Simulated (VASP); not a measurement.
# SbAs (P1) in VASP: single point with PBEsol

Aim: the single point of SbAs with PBEsol.

Program: VASP 6.6.1. These are calculated values, not measurements. Logs are shortened: lines on timing, memory, paths and dates and some standing lists are left out, and cuts for length are marked.

**1. The cell of the first run**

The typed cell holds 2 atoms: a = 4.295 Å, b = 4.295 Å, c = 4.295 Å, α = 55.88°, β = 55.88°, γ = 55.88°.

**2. Single point, PBEsol (atom 2 (As) moved by (-0.600, -0.600) A along x and y)**

Contents of INCAR:

```
SYSTEM = SbAs
PREC = Accurate
ENCUT = 520
EDIFF = 1E-6
ISMEAR = 0
SIGMA = 0.15
LREAL = .False.
LASPH = .True.
NELM = 60
ALGO = Normal
ISIF = 2
LWAVE = .False.
LCHARG = .False.
GGA = PS
NBANDS = 12
```

Contents of KPOINTS:

```
regular mesh
0
Gamma
  12 12 12
  0 0 0
```

Contents of POSCAR:

```
SbAs
1.0
    2.0127488605      1.1620610964      3.6123300000
   -2.0127488605      1.1620610964      3.6123300000
    0.0000000000     -2.3241221929      3.6123300000
Sb As
1 1
Direct
    0.5000000000      0.5000000000      0.5000000000
   -0.2351038870      0.0629958967      0.1721079904
```

Potentials or basis: VASP PAW PBE potentials, release 64 (Sb, As).

Started as:

```console
cat potpaw_PBE.64/Sb/POTCAR potpaw_PBE.64/As/POTCAR > POTCAR
mpirun -np 1 vasp_std > vasp.out
```

OUTCAR:

```text
SYSTEM = SbAs
   PREC = Accurate
   ENCUT = 520
   EDIFF = 1E-6
   ISMEAR = 0
   LREAL = .False.
   LASPH = .True.
   NELM = 60
   ISIF = 2
   GGA = PS

 ion  position               nearest neighbor table
   1  0.500  0.500  0.500-   2 2.36   2 2.57   2 2.89   2 3.23
   2  0.765  0.063  0.172-   1 2.36   1 2.57   1 2.89   1 3.23

  LATTYP: Found a trigonal (rhomboedric) cell.
 ALAT       =     4.2954012614
 COS(alpha) =     0.5608613182

  Lattice vectors:

 A1 = (   2.0127488605,   1.1620610964,   3.6123300000)
 A2 = (  -2.0127488605,   1.1620610964,   3.6123300000)
 A3 = (   0.0000000000,  -2.3241221929,   3.6123300000)

Analysis of symmetry for initial positions (statically):
=====================================================================
 Subroutine PRICEL returns:
 Original cell was already a primitive cell.

 Routine SETGRP: Setting up the symmetry group for a
 trigonal (rhombohedral) supercell.

 Subroutine GETGRP returns: Found  1 space group operations
 (whereof  1 operations were pure point group operations)
 out of a pool of 12 trial point group operations.

The static configuration has the point symmetry C_1 .

Analysis of symmetry for dynamics (positions and initial velocities):
=====================================================================
 Subroutine PRICEL returns:
 Original cell was already a primitive cell.

 Routine SETGRP: Setting up the symmetry group for a
 trigonal (rhombohedral) supercell.

 Subroutine GETGRP returns: Found  1 space group operations
 (whereof  1 operations were pure point group operations)
 out of a pool of 12 trial point group operations.

The dynamic configuration has the point symmetry C_1 .

 Subroutine INISYM returns: Found  1 space group operations
 (whereof  1 operations are pure point group operations),
 and found     1 'primitive' translations

----------------------------------------------------------------------------------------

                                     Primitive cell

  volume of cell :      50.6941

  direct lattice vectors                    reciprocal lattice vectors
     2.012748860  1.162061096  3.612330000     0.248416486  0.143423325  0.092276545
    -2.012748860  1.162061096  3.612330000    -0.248416486  0.143423325  0.092276545
     0.000000000 -2.324122193  3.612330000     0.000000000 -0.286846651  0.092276545

  length of vectors
     4.295401261  4.295401261  4.295401261     0.301323683  0.301323683  0.301323683

  position of ions in fractional coordinates (direct lattice)
     0.500000000  0.500000000  0.500000000
     0.764896113  0.062995897  0.172107990

  ion indices of the primitive-cell ions
   primitive index   ion index
                 1           1
                 2           2

----------------------------------------------------------------------------------------

 KPOINTS: regular mesh

Automatic generation of k-mesh.
 Grid dimensions read from file:
 generate k-points for:   12   12   12

 Generating k-lattice:

  Cartesian coordinates                     Fractional coordinates (reciprocal lattice)
     0.020701374  0.011951944  0.007689712     0.083333333  0.000000000  0.000000000
    -0.020701374  0.011951944  0.007689712     0.000000000  0.083333333  0.000000000
     0.000000000 -0.023903888  0.007689712     0.000000000  0.000000000  0.083333333

  Length of vectors
     0.025110307  0.025110307  0.025110307

  Shift w.r.t. Gamma in fractional coordinates (k-lattice)
     0.000000000  0.000000000  0.000000000

 Subroutine IBZKPT returns following result:
 ===========================================

 Found    868 irreducible k-points:

 Following reciprocal coordinates:
            Coordinates               Weight
  0.000000  0.000000  0.000000      1.000000
  0.083333 -0.000000  0.000000      2.000000
 -0.000000  0.083333  0.000000      2.000000
  0.000000  0.000000  0.083333      2.000000
  0.166667  0.000000  0.000000      2.000000
  0.000000  0.166667  0.000000      2.000000
[... 16 lines left out ...]
  0.166667  0.083333 -0.000000      2.000000
 -0.166667 -0.000000 -0.083333      2.000000
 [... further k-points ...]
   k-points           NKPTS =    868   k-points in BZ     NKDIM =    868   number of bands    NBANDS=     12
   number of dos      NEDOS =    301   number of ions     NIONS =      2
   total plane-waves  NPLWV =  32768
   dimension x,y,z NGX =    32 NGY =   32 NGZ =   32
   dimension x,y,z NGXF=    64 NGYF=   64 NGZF=   64
   ions per type =               1   1
   NGX,Y,Z   is equivalent  to a cutoff of  12.39, 12.39, 12.39 a.u.
   NGXF,Y,Z  is equivalent  to a cutoff of  24.77, 24.77, 24.77 a.u.
 SYSTEM =  SbAs
   PREC   = accura    normal or accurate (medium, high low for compatibility)
   ISTART =      0    job   : 0-new  1-cont  2-samecut
   ICHARG =      2    charge: 1-file 2-atom 10-const
   ISPIN  =      1    spin polarized calculation?
   LNONCOLLINEAR =      F non collinear calculations
   LSORBIT =      F    spin-orbit coupling
   LASPH  =      T    aspherical Exc in radial PAW
   ENCUT  =  520.0 eV  38.22 Ry    6.18 a.u.   7.99  7.99  7.99*2*pi/ulx,y,z
   NELM   =     60;   NELMIN=  2; NELMDL= -5     # of ELM steps
   EDIFF  = 0.1E-05   stopping-criterion for ELM
   LREAL  =      F    real-space projection
   EDIFFG = 0.1E-04   stopping-criterion for IOM
   NSW    =      0    number of steps for IOM
   IBRION =     -1    ionic relax: 0-MD 1-quasi-New 2-CG
   NFREE  =      0    steps in history (QN), initial steepest desc. (CG)
   ISIF   =      2    stress and relaxation
   ISYM   =      2    0-nonsym 1-usesym 2-fastsym
   POTIM  = 0.5000    time-step for ionic-motion
   TEBEG  =    0.0;   TEEND  =   0.0 temperature during run
   PSTRESS=    0.0 pullay stress
   NELECT =      10.0000    total number of electrons
   NUPDOWN=      -1.0000    fix difference up-down
   EMIN   =  10.00;   EMAX   =-10.00  energy-range for DOS
   EFERMI =   0.00;   METHOD = LEGACY
   ISMEAR =     0;   SIGMA  =   0.15  broadening in eV -4-tet -1-fermi 0-gaus
   EFERMI_NEDOS =   21; number of points for ismear=-14 and -15
   IALGO  =     38    algorithm
   IMIX   =      4    mixing-type and parameters
     AMIX     =   0.40;   BMIX     =  1.00
     AMIX_MAG =   1.60;   BMIX_MAG =  1.00
  volume/ion in A,a.u.               =      25.35       171.05
  Fermi-wavevector in a.u.,A,eV,Ry     =   0.952992  1.800893 12.356717  0.908193
  Thomas-Fermi vector in A             =   2.081606
   LORBIT       =      0    0 simple, 1 ext, 2 COOP (PROOUT), +10 PAW based schemes
   GGA     = PS    functional components
   LHFCALC =     F    Hartree Fock is set to
   AEXX    =    0.0000 exact exchange contribution
   IVDW    =     0    specifies the selected vdW correction
   LEPSILON=     F    determine dielectric tensor
   LRPA    =     F    only Hartree local field effects (RPA)
 non-spin polarized calculation
 Gauss-broadening in eV      SIGMA  =   0.15
  energy-cutoff  :      520.00
  volume of cell :       50.69
 maximum number of plane-waves:      1394
   NGX = 15   NGY = 15   NGZ = 15

 number of electron      10.0000000 magnetization

 Free energy of the ion-electron system (eV)
  ---------------------------------------------------
  ext. energy  EPLUGINS =         0.00000000
  ---------------------------------------------------
  free energy    TOTEN  =        -8.65639195 eV

  energy without entropy =       -8.64926174  energy(sigma->0) =       -8.65282685

 E-fermi :   6.2868     XC(G=0):  -9.9078

 val. band max:        6.2824937370   @ k =  -0.4167   0.1667  -0.0833
 cond. band min:       6.2904846604   @ k =   0.1667  -0.0833   0.1667
 fundamental gap:      0.0079909234
 Fermi energy:         6.2867955588

 k-point     1 :       0.0000    0.0000    0.0000
  band No.  band energies     occupation
      1      -7.7781      2.00000
      2       1.6206      2.00000
      3       2.4635      2.00000
      4       5.2167      2.00000
      5       5.9306      1.99922
      6       7.3109      0.00000
      7       7.7887      0.00000
      8      10.5981      0.00000
      9      11.8963      0.00000
     10      13.3526      0.00000
     11      13.8329      0.00000
     12      14.1846      0.00000

 k-point     2 :       0.0833   -0.0000    0.0000
  band No.  band energies     occupation
      1      -7.7137      2.00000
      2       1.4288      2.00000
      3       2.4603      2.00000
      4       5.1834      2.00000
      5       5.5538      2.00000
      6       7.5689      0.00000
      7       7.7621      0.00000
      8      10.4129      0.00000
      9      11.8107      0.00000
     10      12.9952      0.00000
     11      13.5035      0.00000
     12      14.2811      0.00000

 k-point     3 :      -0.0000    0.0833    0.0000
  band No.  band energies     occupation
      1      -7.6963      2.00000
      2       0.9650      2.00000
      3       2.9049      2.00000
      4       5.1513      2.00000
      5       5.7699      2.00000
      6       7.3498      0.00000
      7       7.8518      0.00000
      8      10.6354      0.00000
      9      11.6609      0.00000
     10      13.0452      0.00000
     11      13.6607      0.00000
     12      14.0489      0.00000

 k-point     4 :       0.0000    0.0000    0.0833
  band No.  band energies     occupation
      1      -7.7063      2.00000
      2       1.2786      2.00000
      3       2.5324      2.00000
      4       5.1405      2.00000
      5       5.7963      2.00000
      6       7.3017      0.00000
      7       7.9328      0.00000
      8      10.6865      0.00000
      9      11.6493      0.00000
     10      12.6617      0.00000
     11      13.6410      0.00000
     12      14.3111      0.00000

 k-point     5 :       0.1667    0.0000    0.0000
  band No.  band energies     occupation
      1      -7.5270      2.00000
      2       0.8971      2.00000
      3       2.4391      2.00000
      4       4.8987      2.00000
      5       5.1687      2.00000
      6       7.4031      0.00000
      7       8.1167      0.00000
      8       9.8747      0.00000
      9      11.9290      0.00000
     10      12.3999      0.00000
     11      13.5458      0.00000
     12      15.5044      0.00000
[... 228 lines left out ...]
      1      -7.6861      2.00000
      2       1.2017      2.00000
      3       2.4584      2.00000
      4       5.0792      2.00000
      5       6.0017      1.99281
      6       7.2438      0.00000
      7       7.7793      0.00000
      8      10.8119      0.00000
      9      12.0627      0.00000
     10      12.8363      0.00000
     11      13.3674      0.00000
     12      14.2628      0.00000

 k-point    22 :       0.0000    0.0833    0.0833
  band No.  band energies     occupation
      1      -7.6764      2.00000
      2       0.7606      2.00000
      3       3.1864      2.00000
      4       4.9387      2.00000
      5       5.6780      2.00000
      6       7.5292      0.00000
      7       8.0462      0.00000
      8      10.2760      0.00000
      9      11.3387      0.00000
     10      13.4913      0.00000
     11      13.7944      0.00000
     12      14.6063      0.00000

 k-point    23 :       0.1667    0.0833   -0.0000
  band No.  band energies     occupation
      1      -7.5392      2.00000
      2       0.6573      2.00000
      3       2.6111      2.00000
      4       4.8183      2.00000
      5       5.7038      2.00000
      6       7.2934      0.00000
      7       7.8630      0.00000
      8      10.2320      0.00000
      9      11.9794      0.00000
     10      12.9072      0.00000
     11      13.5399      0.00000
     12      14.9656      0.00000

 k-point    24 :      -0.1667   -0.0000   -0.0833
  band No.  band energies     occupation
      1      -7.5409      2.00000
      2       0.8669      2.00000
      3       2.3228      2.00000
      4       4.5757      2.00000
      5       6.0370      1.98150
      6       7.2321      0.00000
      7       7.8214      0.00000
      8      10.5217      0.00000
      9      12.2816      0.00000
     10      12.8026      0.00000
     11      13.1254      0.00000
     12      14.9904      0.00000

 [... further k-points ...]

------------------------ aborting loop because EDIFF is reached ----------------------------------------

  FORCE on cell =-STRESS in cart. coord.  units (eV):
  Direction    XX          YY          ZZ          XY          YZ          ZX
  --------------------------------------------------------------------------------------
  -------------------------------------------------------------------------------------
  Total        2.7060087      1.8972142      4.1516279      1.0285545      0.1431039     -3.8537252
  in kB       85.5229258     59.9611196    131.2114648     32.5072838      4.5227737   -121.7963042
  external PRESSURE =      92.2318368 kB  Pullay stress =       0.0000000 kB

 VOLUME and BASIS-vectors are now :
 -----------------------------------------------------------------------------
  energy-cutoff  :      520.00
  volume of cell :       50.69
      direct lattice vectors                 reciprocal lattice vectors
     2.012748860  1.162061096  3.612330000     0.248416486  0.143423325  0.092276545
    -2.012748860  1.162061096  3.612330000    -0.248416486  0.143423325  0.092276545
     0.000000000 -2.324122193  3.612330000     0.000000000 -0.286846651  0.092276545

 POSITION                                       TOTAL-FORCE (eV/Angst)
 -----------------------------------------------------------------------------------
      0.00000     -0.00000      5.41850        -2.459851     -2.443603      1.399000
      1.41275      0.56206      3.61233         2.459851      2.443603     -1.399000
 -----------------------------------------------------------------------------------
    total drift:                                0.000092      0.000118      0.000023

  FREE ENERGIE OF THE ION-ELECTRON SYSTEM (eV)
  ---------------------------------------------------
  free  energy   TOTEN  =        -8.6563919504 eV

  energy  without entropy=       -8.6492617400  energy(sigma->0) =       -8.65282685
```

Wall time 2.9 min (1 thread of Intel Xeon Platinum 8488C (Sapphire Rapids), shared host); peak memory 0.66 GiB.

What came out:

```yaml
Free_energy: -8.6564 eV
Pressure: 9.2 GPa
Largest_force: 3.739 eV/Å
Band_gap_on_the_k_mesh: zero (bands 5 and 6 overlap by 1.04 eV)
```

Forces on the atoms (eV/Å):
```
Sb  -2.460 -2.444  1.399
As   2.460  2.444 -1.399
```

Caveat: the cell differs from its parent crystal (atom 2 (As) moved by (-0.600, -0.600) A along x and y); the stress differs along the axes, from 6 to 13 GPa; the PAW data sets were made with another functional, which shifts forces and pressure a little; spin-orbit coupling is left out, which moves the levels of the heavy elements.
